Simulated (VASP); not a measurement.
# Which magnetic order does ZnCr2Se4 take?, part 3 of 3

Aim: compare collinear orders of ZnCr2Se4. The start is a cell from a database of measured crystal structures.

VASP 6.6.1, plane waves and PAW; the level of theory is named at each step.

Still holding for the runs below: The magnetic state follows from one typed start and may not be the lowest.

So far, largest spin moment in the PAW sphere (μB): step 2 (magnetic order, start order ferro) 3.19.

### 3. Magnetic order, start order antiferro (continued)

Level of this step: PBE, DFT+U (Cr d 3.5 eV), spin-polarised, from moments of both signs; plane waves and PAW (Zn, Cr_pv, Se) (VASP).

Valence density in the ac plane at fractional y = 0.385, with atoms of Se within 0.2 Å of it. It is the smooth field of the valence electrons, not physical close to the nuclei.

Ten even steps from '_' (-0.10 e/Å³) to '@' (0.82 e/Å³), each cell a mean:
```
::....::==##@@@@%%++::....::--**@@@@@@##==
==::..::==%%@@%%%%%%++::..::--**@@**++%%##
**--::::--##@@==::%%%%==::::::++@@**..++@@
%%==::::--++@@##..++@@**--::::--##@@****@@
##==::::::--**@@%%%%@@##==::::::==##@@@@@@
++==::::::::--**%%@@%%**==::::::::--++****
--::::::::::::--==++++==--::::::::::::----
::::::::::::::::::------::::::::::::::::::
......::--====----::::::::::--====--::....
......::--**####++--::::::--==**##**==::..
......::==##@@@@@@**==::::--++%%@@@@%%++::
::....::==%%@@****@@**--::--++@@%%++%%%%++
==::::::--##@@==__**@@++--::==%%%%..::%%%%
**--::::--++%%%%==**@@##--::--**@@##==%%@@
**==--======**%%@@@@@@##==::::--**@@@@@@@@
++====++**====++##%%##**==::::::--++##%%##
------++%%**==----====----::::::::----====
::::::--++++==::::::::::::::::::::::::::::
....::::--==----::........::::::::::::....
......::--====--::........::::======--::..
......::--++****==::......::--++##%%**==::
```
Columns run along a (7.4 Å), rows up along c (7.4 Å). Atoms in or near the plane, at fractional coordinates: Se at (0.38, 0.38), Se at (0.38, 0.85), Se at (0.87, 0.87), Se at (0.85, 0.38).

The largest moment at the end is 3.12 μB, and the moments of the cell sum to 0.00 μB.

### 4. Magnetic order, start order ferri

Input file INCAR:

```
SYSTEM = ZnCr2Se4
PREC = Normal
ENCUT = 350
EDIFF = 1E-06
NELM = 150
ISMEAR = -1
SIGMA = 0.05
LREAL = .FALSE.
ALGO = Normal
GGA = PE
NBANDS = 77
ISPIN = 2
MAGMOM = 0 0 3 3 3 -3 0 0 0 0 0 0 0 0
LDAU = .TRUE.
LDAUTYPE = 2
LDAUL = -1 2 -1
LDAUU = 0 3.5 0
LDAUJ = 0 0 0
LDAUPRINT = 1
LASPH = .TRUE.
LMAXMIX = 4
LORBIT = 11
LWAVE = .FALSE.
LCHARG = .FALSE.
KPAR = 4
AMIX = 0.2
BMIX = 1E-04
AMIX_MAG = 0.8
BMIX_MAG = 1E-04
```

Input file POSCAR:

```
ZnCr2Se4
1.0
    0.0000000000      5.2200000000      5.2200000000
    5.2200000000      0.0000000000      5.2200000000
    5.2200000000      5.2200000000      0.0000000000
Zn Cr Se
2 4 8
Direct
    0.0000000000      0.0000000000      0.0000000000
    0.2500000000      0.2500000000      0.2500000000
    0.6250000000      0.6250000000      0.6250000000
    0.1250000000      0.6250000000      0.6250000000
    0.6250000000      0.6250000000      0.1250000000
    0.6250000000      0.1250000000      0.6250000000
    0.3849000000      0.3849000000      0.3849000000
    0.4047000000      0.8651000000      0.8651000000
    0.3849000000      0.3849000000      0.8453000000
    0.8651000000      0.4047000000      0.8651000000
    0.8453000000      0.3849000000      0.3849000000
    0.8651000000      0.8651000000      0.8651000000
    0.3849000000      0.8453000000      0.3849000000
    0.8651000000      0.8651000000      0.4047000000
```

Input file KPOINTS:

```
Automatic mesh
0
Gamma
6 6 6
0 0 0
```

PAW data sets: Zn, Cr_pv and Se (PBE family, release 64).

Command:

```sh
> mpirun -np 4 vasp_std
```

The log of the run:

```text
[... set-up lines as in an earlier step ...]
 entering main loop
       N       E                     dE             d eps       ncg     rms          rms(c)
DAV:   1     0.106345225641E+04    0.10635E+04   -0.47491E+04 10840   0.123E+03
DAV:   2     0.718778035737E+02   -0.99157E+03   -0.94803E+03  9904   0.376E+02
DAV:   3    -0.617308144127E+02   -0.13361E+03   -0.12648E+03 12076   0.136E+02
DAV:   4    -0.688788343223E+02   -0.71480E+01   -0.70759E+01 11640   0.299E+01
[...]
DAV:  16    -0.678402154570E+02   -0.22187E-04   -0.27558E-05 11832   0.260E-02    0.160E-02
DAV:  17    -0.678402179517E+02   -0.24948E-05   -0.10824E-05 12126   0.140E-02    0.808E-03
DAV:  18    -0.678402179329E+02    0.18872E-07   -0.11122E-06  6736   0.535E-03
   1 F= -.67840218E+02 E0= -.67840193E+02  d E =-.499293E-04  mag=     6.0000
```

Run time: 4.2 min. Hardware: 4 MPI ranks of Intel Xeon Platinum 8375C at 2.90GHz (Ice Lake), shared host; peak memory 2.4 GiB.

OUTCAR, selected parts (step 4):

```text
  Total       10.9228000     10.9228000     10.9228000      0.3397434      0.3397434     -0.3397434
  in kB       61.5181208     61.5181208     61.5181208      1.9134632      1.9134632     -1.9134632
  external PRESSURE =      61.5181208 kB  Pullay stress =       0.0000000 kB

 POSITION                                       TOTAL-FORCE (eV/Angst)
 -----------------------------------------------------------------------------------
      0.00000      0.00000      0.00000        -0.015059      0.015059     -0.015059
      2.61000      2.61000      2.61000         0.015059     -0.015059      0.015059
      6.52500      6.52500      6.52500        -0.000000     -0.000000     -0.000000
      6.52500      3.91500      3.91500         0.000000     -0.000000     -0.000000
      3.91500      3.91500      6.52500        -0.000000      0.000000     -0.000000
      3.91500      6.52500      3.91500         0.000000      0.000000     -0.000000
      4.01836      4.01836      4.01836        -0.295235     -0.304247     -0.295235
      9.03164      6.62836      6.62836         0.295235     -0.295235     -0.304247
      6.42164      6.42164      4.01836         0.304247      0.295235     -0.295235
      6.62836      9.03164      6.62836        -0.239842      0.239842     -0.239842
      4.01836      6.42164      6.42164        -0.295235      0.295235      0.304247
      9.03164      9.03164      9.03164         0.295235      0.304247      0.295235
      6.42164      4.01836      6.42164         0.239842     -0.239842      0.239842
      6.62836      6.62836      9.03164        -0.304247     -0.295235      0.295235
 -----------------------------------------------------------------------------------
    total drift:                                0.000000      0.000000      0.000000

  FREE ENERGIE OF THE ION-ELECTRON SYSTEM (eV)
  ---------------------------------------------------
  free  energy   TOTEN  =       -67.8402179329 eV

  energy  without entropy=      -67.8401680036  energy(sigma->0) =      -67.84019297

 magnetization (x)
# of ion       s       p       d       tot
------------------------------------------
    1        0.003   0.003  -0.004   0.002
    2        0.003   0.003  -0.004   0.002
    3        0.037   0.038   3.083   3.157
    4        0.037   0.038   3.083   3.157
    5        0.037   0.038   3.083   3.157
    6       -0.021  -0.026  -3.041  -3.089
    7       -0.003  -0.048   0.003  -0.047
    8       -0.003  -0.048   0.003  -0.047
    9       -0.003  -0.048   0.003  -0.047
   10       -0.009  -0.128   0.009  -0.128
   11       -0.003  -0.048   0.003  -0.047
   12       -0.003  -0.048   0.003  -0.047
   13       -0.009  -0.128   0.009  -0.128
   14       -0.003  -0.048   0.003  -0.047
--------------------------------------------------
tot          0.060  -0.447   6.235   5.848

[... 1 part as in an earlier step ...]

[... 2 further parts left out ...]
[key lines of the parts left out:]
E-fermi :   4.6400
```

Spin moment in the PAW sphere by atom:

| atom | spin moment in the PAW sphere (μB) |
| --- | --- |
| Zn1 | 0.00 |
| Zn2 | 0.00 |
| Cr3 | 3.16 |
| Cr4 | 3.16 |
| Cr5 | 3.16 |
| Cr6 | -3.09 |
| Se7 | -0.05 |
| Se8 | -0.05 |
| Se9 | -0.05 |
| Se10 | -0.13 |
| Se11 | -0.05 |
| Se12 | -0.05 |
| Se13 | -0.13 |
| Se14 | -0.05 |

The largest moment at the end is 3.16 μB, and the moments of the cell sum to 6.00 μB.

### 5. Summary

This step: collinear magnetic orders, PBE, DFT+U (Cr d 3.5 eV); plane waves and PAW (VASP 6.6.1).

This step runs nothing: it gathers the runs above.

This step gave:

```
mean moment in the lowest run : 3.19 μB
```

Orders, by row:

| order | signs | energy above the lowest (meV/magnetic atom) | total moment (μB) | mean moment on carriers (μB) | gap on the mesh (eV) | signs at the end, of the atoms given a moment |
| --- | --- | --- | --- | --- | --- | --- |
| ferro | ++++ | 0 | 12 | 3.19 | 0.5173 | ++++ |
| antiferro | ++-- | 48.04 | 0 | 3.123 | 0.7106 | ++-- |
| ferri | +++- | 36.06 | 6 | 3.14 | 0.6805 | +++- |

### 6. Outcome

| Quantity | Value |
| --- | --- |
| lowest order | fm |
| mean moment in the lowest run | 3.19 μB |

**Reading.** The lowest run started as ferro and holds 3.19 μB on average over the atoms that were given a moment; the next state, from ferri, lies 36.1 meV a magnetic atom higher. It ends with the signs ++++ and a net moment of 12.00 μB a cell: all moments parallel. The cell was not relaxed for each state; their pressures run from 6.1 to 6.2 GPa, which can move the order. Only these collinear orders were tried, and their comparison leaves spin-orbit coupling out.

[Lines on the potential files, build, host, timing and source positions are cut from VASP's logs without a mark.]

[Logs are printed without paths, hosts, clocks, repeated set-up lines and the standing remarks that a program may print on its own settings, such as how far it seeks lower states.]

[Hosts, paths, dates, database ids (printed as entryN), source tags and the programs' standing remarks are cut or masked in the printed files.]

[Runs that stopped without an error message from VASP are left out.]

[In band tables of VASP the shares of atoms and orbitals are scaled to a sum of 1 inside the atoms' spheres.]
